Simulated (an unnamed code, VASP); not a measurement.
# Al3SiP2HO12: VASP beside the unnamed code

One calculation is typed for both programs; each brings its own data sets and cutoff. How far apart do they land? The cell is taken from a series of runs on this material, whose earlier steps may have relaxed or scaled it; both programs get it as it stands.

Program: the unnamed code. Level of theory: plane waves, with VASP 6.6.1 beside it; single point at PBE with D3(BJ). Results are calculated unless marked as measured.

## (1) The starting structure

The cell holds 38 atoms: 4 P, 2 Si, 6 Al, 2 H and 24 O. Cell: a = 9.037 Å, b = 9.037 Å, c = 9.037 Å, α = 90.0°, β = 90.0°, γ = 90.0°. It derives from AlPO4 (Sodalite). As first built, before any earlier steps moved the atoms: kind framework substitution; parent AlPO4; parent_space_group Pm-3n; supercell [[1, 0, 0], [0, 1, 0], [0, 0, 1]]; change 2 P of an open framework replaced by Si, balanced by 2 H; atoms 38.

## (2) the unnamed code: relaxation, PBE with D3(BJ)

The unnamed code runs on its default PAW (the set named soft_2) files.

This run makes the geometry at which the two programs are then compared.

input.yaml reads:

```yaml
crystal:
  lattice:
    - [9.0374, 0.0, 0.0]
    - [0.0, 9.0374, 0.0]
    - [0.0, 0.0, 9.0374]
  atoms:
    - { symbol: P, position: [0.505247, 0.997184, 0.249846] }
    - { symbol: P, position: [0.756067, 0.504412, 0.99928] }
    - { symbol: P, position: [0.99581, 0.250052, 0.498275] }
    - { symbol: P, position: [0.25329, 0.497749, 0.997688] }
    - { symbol: Si, position: [0.50003, 0.001794, 0.754997] }
    - { symbol: Si, position: [0.000943, 0.74918, 0.497864] }
    - { symbol: Al, position: [0.995669, 0.494491, 0.748606] }
    - { symbol: Al, position: [0.004368, 0.496029, 0.253439] }
    - { symbol: Al, position: [0.504871, 0.755426, 0.001041] }
    - { symbol: Al, position: [0.752318, 0.00081, 0.499077] }
    - { symbol: Al, position: [0.505137, 0.256651, 0.007982] }
    - { symbol: Al, position: [0.251892, 0.999564, 0.503384] }
    - { symbol: H, position: [0.981332, 0.719911, 0.280046] }
    - { symbol: H, position: [0.282279, 0.030076, 0.71625] }
    - { symbol: O, position: [0.335559, 0.363072, 0.003235] }
    - { symbol: O, position: [0.501422, 0.133538, 0.842232] }
    - { symbol: O, position: [0.65634, 0.361391, 0.007898] }
    - { symbol: O, position: [0.502506, 0.135388, 0.158351] }
    - { symbol: O, position: [0.348912, 0.637607, 0.99174] }
    - { symbol: O, position: [0.504654, 0.857322, 0.15839] }
    - { symbol: O, position: [0.660378, 0.64533, 0.006246] }
    - { symbol: O, position: [0.505525, 0.859388, 0.844629] }
    - { symbol: O, position: [0.140853, 0.840248, 0.501794] }
    - { symbol: O, position: [0.366899, 0.999134, 0.657842] }
    - { symbol: O, position: [0.138502, 0.151881, 0.494127] }
    - { symbol: O, position: [0.36098, 0.001069, 0.348632] }
    - { symbol: O, position: [0.862289, 0.846639, 0.503699] }
    - { symbol: O, position: [0.633262, 0.003104, 0.343435] }
    - { symbol: O, position: [0.861977, 0.158106, 0.503525] }
    - { symbol: O, position: [0.635789, 0.995483, 0.660045] }
    - { symbol: O, position: [0.846209, 0.502755, 0.134196] }
    - { symbol: O, position: [0.005148, 0.656424, 0.360357] }
    - { symbol: O, position: [0.153175, 0.502503, 0.134779] }
    - { symbol: O, position: [0.001783, 0.344192, 0.366192] }
    - { symbol: O, position: [0.845957, 0.498882, 0.864832] }
    - { symbol: O, position: [0.004497, 0.343705, 0.633431] }
    - { symbol: O, position: [0.157461, 0.503083, 0.863754] }
    - { symbol: O, position: [0.005084, 0.661832, 0.633392] }
  symmetry: { detect: false }
kpoints:
  mp_grid: { grid: [1, 1, 1] }
scf:
  occupations: { method: fermi_dirac, width: 0.05 }
hamiltonian:
  xc: pbe
  dispersion: d3bj
output:
  forces: true
  stress: true
relax:
  f_tol: 0.03
  max_steps: 150
  escape_saddle: false
  cell: { stress_tol: 0.3, fix: [] }
```

Launch:

```bash
$ dft run input.yaml --threads 8 --pin off --max-ram 14336MiB --backend cpu --events-out ev --progress --plain --runs-dir out
```

Numbers of over 12 decimals in the logs are rounded to 6 here.

What it wrote:

```text
Engine: dft, aarch64-unknown-linux-gnu
Pseudopotentials: kind: paw
Pseudopotential: P, paw, valence charge 5, recommended cutoff 420 eV (normal), P.paw
Pseudopotential: Si, paw, valence charge 4, recommended cutoff 420 eV (normal), Si.paw
Pseudopotential: Al, paw, valence charge 3, recommended cutoff 420 eV (normal), Al.paw
Pseudopotential: H, paw, valence charge 1, recommended cutoff 420 eV (normal), H.paw
Pseudopotential: O, paw, valence charge 6, recommended cutoff 420 eV (normal), O.paw
Functional definition: PBE
  parameter kappa = 0.804
  parameter beta = 0.066725
  exchange = pbe_x(kappa = kappa, mu = beta*pi^2/3)
  correlation = pbe_c(beta = beta)
Crystal: 38 atoms, lattice volume = 738.126 Å³
Basis set: ecut = 420 eV, 14411 PW (Γ), exchange–correlation on 128×128×128 points (8 copies of the dense FFT grid, shifted against one another)
Bands: 134, of which v1, the nominal top of the filled ones, is band 96 counted from 1 (95 counted from 0)
Symmetry: 1 space group operations
k-points: 1
Non-local potential: P, projectors of the file, l = 0: 2, l = 1: 2, l = 2: 2
Non-local potential: Si, projectors of the file, l = 0: 2, l = 1: 2, l = 2: 2
Non-local potential: Al, projectors of the file, l = 0: 2, l = 1: 2, l = 2: 1
Non-local potential: H, projectors of the file, l = 0: 2, l = 1: 1
Non-local potential: O, projectors of the file, l = 0: 2, l = 1: 2, l = 2: 1
PAW form: soft (Blöchl's): semilocal exchange-correlation on the pseudo side does not see the compensation charge
PAW one-centre angular grid: P, 110 points (default); XC on 64 Gauss nodes
PAW one-centre angular grid: Si, 110 points (default); XC on 64 Gauss nodes
PAW one-centre angular grid: Al, 110 points (default); XC on 64 Gauss nodes
PAW one-centre angular grid: H, 110 points (default); XC on 64 Gauss nodes
PAW one-centre angular grid: O, 110 points (default); XC on 64 Gauss nodes
Initial density: superposition of atomic densities (neutral atoms: chi_scale 0, normalization atom), corrected by the library's trained network
Initial wavefunctions: pseudopotential atomic-orbital guess
Functional: x = pbe(κ = 0.804, μ = 0.219515), c = pbe(β = 0.066725)
SCF iter   1: F=—  HF=-21201.608758 eV  |F-HF|=—  |Δ(HF+E_count)|=         —  Δρ=2.41e-3  dr2=7.11e-2  ethr=1.77e-3  ⟨swp⟩=7.0  Hψ=714  notcnv=0  defer=21
preconditioner: auto → Resta (q_TF=auto, 2.180 Å⁻¹)  ε∞=2.4  [insulator: Δε(μ)=3.731 eV  Ē_g=16.276 eV  σ=0.050 eV  W_gap=1.00  n_scr=122 (ndim 8)  ℏωp=18.9 eV  f_vac=0.410  D(μ)=0.00/eV (n_scr^D=0)  ε∞_Penn≈2.4  vacuum switching on, ρ_ref=1.9e-2 e/Å³]
SCF iter   2: F=—  HF=-21201.597828 eV  |F-HF|=—  |Δ(HF+E_count)|=   1.09e-2  Δρ=1.15e-3  dr2=1.28e-2  ethr=3.70e-5  ⟨swp⟩=3.0  Hψ=240  notcnv=0  defer=31
SCF iter   3: F=—  HF=-21201.598504 eV  |F-HF|=—  |Δ(HF+E_count)|=   6.76e-4  Δρ=5.63e-4  dr2=2.13e-3  ethr=6.67e-6  ⟨swp⟩=3.0  Hψ=207  notcnv=0  defer=31
SCF iter   4: F=—  HF=-21201.598339 eV  |F-HF|=—  |Δ(HF+E_count)|=   1.65e-4  Δρ=1.72e-4  dr2=1.58e-4  ethr=1.11e-6  ⟨swp⟩=3.0  Hψ=200  notcnv=0  defer=31
SCF iter   5: F=—  HF=-21201.598384 eV  |F-HF|=—  |Δ(HF+E_count)|=   4.43e-5  Δρ=7.72e-5  dr2=3.13e-5  ethr=8.24e-8  ⟨swp⟩=2.0  Hψ=203  notcnv=0  defer=31
SCF iter   6: F=—  HF=-21201.599006 eV  |F-HF|=—  |Δ(HF+E_count)|=   6.22e-4  Δρ=1.47e-5  dr2=1.10e-6  ethr=1.63e-8  ⟨swp⟩=2.0  Hψ=236  notcnv=0  defer=31
SCF iter   7: F=—  HF=-21201.599007 eV  |F-HF|=—  |Δ(HF+E_count)|=   5.79e-7  Δρ=5.41e-6  dr2=1.46e-7  ethr=5.75e-10  ⟨swp⟩=3.0  Hψ=207  notcnv=0  defer=31
SCF iter   8: F=-21201.599007 eV  HF=-21201.599007 eV  |F-HF|=1.53e-8  |Δ(HF+E_count)|=   7.52e-8  Δρ=2.52e-6  dr2=3.32e-8  ethr=5.21e-11  ⟨swp⟩=5.0  Hψ=447  notcnv=0
SCF 1 converged in 8 iterations: F = -21201.599007 eV  dr2 = 3.32e-8
  greatest PAW one-centre occupation: 0.880 electrons in one spin orbital (limit 2), on the O atom at site 23 (counted from 0), in its partial waves of l = 0
relax step   1: F+E_penalty+E_count = -21201.59900665 eV  Δ(F+E_penalty+E_count) = +0.000e0 eV  max|allowed force component| = 1.069e1 eV/Å  Δτ_max = 0.0000 Å  P = +10.380 GPa  Ω = 738.126 Å³  (8 SCF iters, dr2 threshold 1.00e-7 eV, accepted)
[...]
relax step  35: F+E_penalty+E_count = -21210.85088639 eV  Δ(F+E_penalty+E_count) = -2.430e-4 eV  max|allowed force component| = 1.216e-2 eV/Å  Δτ_max = 0.0068 Å  P = +0.001 GPa  Ω = 627.597 Å³  energy of the carried Pulay correction = +4.098e-2 eV  (5 SCF iters, dr2 threshold 1.20e-7 eV, accepted)
[...]
relax step  36: F+E_penalty+E_count = -21210.81425478 eV  Δ(F+E_penalty+E_count) = +3.663e-2 eV  max|allowed force component| = 1.220e-2 eV/Å  Δτ_max = 0.0000 Å  P = -0.082 GPa  Ω = 627.597 Å³  stress off target by 1.19e-1 GPa  SCF on the basis re-selected at this cell (its energy is not comparable with the rows above)  (4 SCF iters)
basis re-selected at this cell: Δ(F+E_penalty+E_count) = +3.663e-2 eV, ΔP = -0.083 GPa vs the last step (what re-selecting the basis moved, of the pressure what is left beyond the Pulay correction that the steps carried, after the strain that the cell walked since its last selection, with what the two solves' SCF thresholds leave and, on support functions, any second-order correction that the steps lacked; it is no m [...]
SCF converged after 4 iterations
Free energy (F): -21210.814255 eV
Harris-Foulkes:  -21210.814255 eV  (|F-HF|=2.76e-10)
Internal energy: -21210.814255 eV  (E = F + TS)
E sigma→0 (E₀):  -21210.814255 eV
Fermi energy:    2.557171 eV
--- Per-component energies (eV) ---
  E_band       = -1349.252589
  E_kinetic    = 4852.080009
  E_local      = -17060.667299  (includes V_loc(G=0)·N_el)
  E_nonlocal   = 1384.725640
  E_hartree    = 6614.294729
  E_xc         = -2400.642093
  E_vxc        = -2814.809287  (∫ρ·V_xc dr)
  E_paw        = -9922.164776  (= ΣΔE_a)
  E_vpaw       = -939.230347  (= ΣTr[D̂ρ^β])
  E_aug_tail   = 0.058786  (compensation charges beyond the density's cutoff)
  E_ewald      = -4674.648984
  E_disp       = -3.850266  (pairwise vdW)
  E_smearing   = -0.000000  (= −TS)
  E_closure    = 0.000000  (closes the sum)
  Σ components = -21210.814255   (vs F -21210.814255, Δ=0.00e0)
--- Forces (eV/Å), atoms counted from 1 ---
  atom   1  P     -0.00333101     0.00088046     0.00490455
  atom   2  P      0.00495258     0.00020529     0.00191726
  atom   3  P      0.00732485    -0.00072809    -0.00089169
  atom   4  P     -0.00676043     0.00397859    -0.00252679
  atom   5  Si    -0.00665388    -0.00413457    -0.01219843
  atom   6  Si     0.00120023    -0.00293637    -0.00042492
  atom   7  Al    -0.00170453     0.00173238    -0.00161873
  atom   8  Al    -0.00025183     0.00316306     0.00381411
  atom   9  Al    -0.00011512    -0.00209887    -0.00459908
  atom  10  Al     0.00000318     0.00034367     0.00415109
  atom  11  Al    -0.00294487     0.00344982     0.00086469
  atom  12  Al     0.00207922     0.00174017     0.00556853
  atom  13  H      0.00410989    -0.00182003     0.00146732
  atom  14  H     -0.00446387    -0.00297142    -0.00476951
  atom  15  O      0.00170704    -0.00442461    -0.00011673
  atom  16  O      0.00161367     0.00198249     0.00398220
  atom  17  O      0.00031491    -0.00095839     0.00096126
  atom  18  O      0.00072586    -0.00116725     0.00048393
  atom  19  O      0.00109113    -0.00086018    -0.00099650
  atom  20  O      0.00028394     0.00079378     0.00037507
  atom  21  O     -0.00174727     0.00249583     0.00113804
  atom  22  O      0.00258341     0.00102828     0.00403354
  atom  23  O      0.00158657     0.00016226     0.00002208
  atom  24  O      0.00392573     0.00134938     0.00175181
[...]
atom  31  O     -0.00404142    -0.00360755    -0.00440072
  atom  32  O     -0.00003192     0.00366994     0.00336449
  atom  33  O      0.00376537    -0.00207964    -0.00072313
  atom  34  O      0.00059312    -0.00090470     0.00147283
  atom  35  O     -0.00087363    -0.00079183    -0.00068431
  atom  36  O     -0.00245350    -0.00025541    -0.00163792
  atom  37  O      0.00205450     0.00174692     0.00170455
  atom  38  O      0.00081707     0.00080299    -0.00206987
  max |Σ_I F_I| component: 4.84e-6 eV/Å
--- Stress (GPa, compression-positive) ---
       -0.074446       0.016716       0.009126
        0.016720      -0.089372      -0.025286
        0.009133      -0.025281      -0.083143
  P = ⅓ Tr σ = -0.0823 GPa (-0.823 kbar)
--- Relaxed structure (34 steps of the walk, 32 accepted, 2 SCFs on fresh bases) ---
  F+E_penalty+E_count = -21210.81425478 eV   max|allowed force component| = 1.220e-2 eV/Å   (the final SCF, on the basis selected at the relaxed cell)
  cell:  # Å, volume = 627.5971 Å³
    - [8.669714, 0.445824, 0.119914]
    - [0.445824, 8.498263, -0.231024]
    - [0.119914, -0.231024, 8.549503]
  atoms:
    - { symbol: P, position: [0.554132, 0.955754, 0.253241] }
    - { symbol: P, position: [0.755992, 0.440604, 0.982675] }
    - { symbol: P, position: [1.029159, 0.241854, 0.452295] }
    - { symbol: P, position: [0.258955, 0.544097, 1.022688] }
    - { symbol: Si, position: [0.471101, 0.037867, 0.749652] }
    - { symbol: Si, position: [-0.010191, 0.756070, 0.557260] }
    - { symbol: Al, position: [1.045023, 0.448410, 0.758617] }
    - { symbol: Al, position: [-0.030950, 0.538013, 0.243747] }
    - { symbol: Al, position: [0.528562, 0.743974, -0.060712] }
    - { symbol: Al, position: [0.757089, 0.055163, 0.530109] }
    - { symbol: Al, position: [0.482837, 0.246404, 0.058509] }
    - { symbol: Al, position: [0.254720, 0.937614, 0.459962] }
    - { symbol: H, position: [0.816700, 0.778091, 0.356945] }
    - { symbol: H, position: [0.235646, 0.142803, 0.656398] }
    - { symbol: O, position: [0.360326, 0.420408, 0.111065] }
    - { symbol: O, position: [0.410518, 0.140638, 0.905687] }
    - { symbol: O, position: [0.668644, 0.296240, 0.00808673] }
    - { symbol: O, position: [0.504352, 0.130166, 0.223624] }
    - { symbol: O, position: [0.345089, 0.689169, 0.995071] }
    - { symbol: O, position: [0.596378, 0.853441, 0.102192] }
    - { symbol: O, position: [0.655393, 0.569993, -0.097894] }
    - { symbol: O, position: [0.518336, 0.853611, 0.775357] }
    - { symbol: O, position: [0.165362, 0.773262, 0.499544] }
    - { symbol: O, position: [0.305110, 1.041503, 0.640652] }
    - { symbol: O, position: [0.128716, 0.091731, 0.385255] }
    - { symbol: O, position: [0.423231, -0.112243, 0.345114] }
    - { symbol: O, position: [0.891236, 0.920406, 0.610457] }
    - { symbol: O, position: [0.702563, -0.052856, 0.353416] }
    - { symbol: O, position: [0.857132, 0.215928, 0.470909] }
    - { symbol: O, position: [0.594179, 1.117414, 0.643605] }
    - { symbol: O, position: [0.801668, 0.509324, 0.144619] }
    - { symbol: O, position: [-0.099151, 0.695096, 0.385838] }
    - { symbol: O, position: [0.111487, 0.602561, 0.123394] }
    - { symbol: O, position: [0.046013, 0.376036, 0.342270] }
    - { symbol: O, position: [0.902972, 0.383718, 0.882537] }
    - { symbol: O, position: [0.095825, 0.288150, 0.615344] }
    - { symbol: O, position: [0.213193, 0.468148, 0.864693] }
    - { symbol: O, position: [-0.022934, 0.616846, 0.672305] }
```

Run time: 92 s. Hardware: 8 threads of Arm Neoverse N1, shared host; peak memory 0.76 GiB.

(Part 1 of 2 ends here.)

[Lines on the potential files, build, host, timing and source positions are cut from VASP's logs without a mark.]

[Logs are printed without paths, hosts, clocks, repeated set-up lines and the standing remarks that a program may print on its own settings, such as how far it seeks lower states.]

[Hosts, paths, dates, database ids (printed as entryN), source tags and the programs' standing remarks are cut or masked in the printed files.]
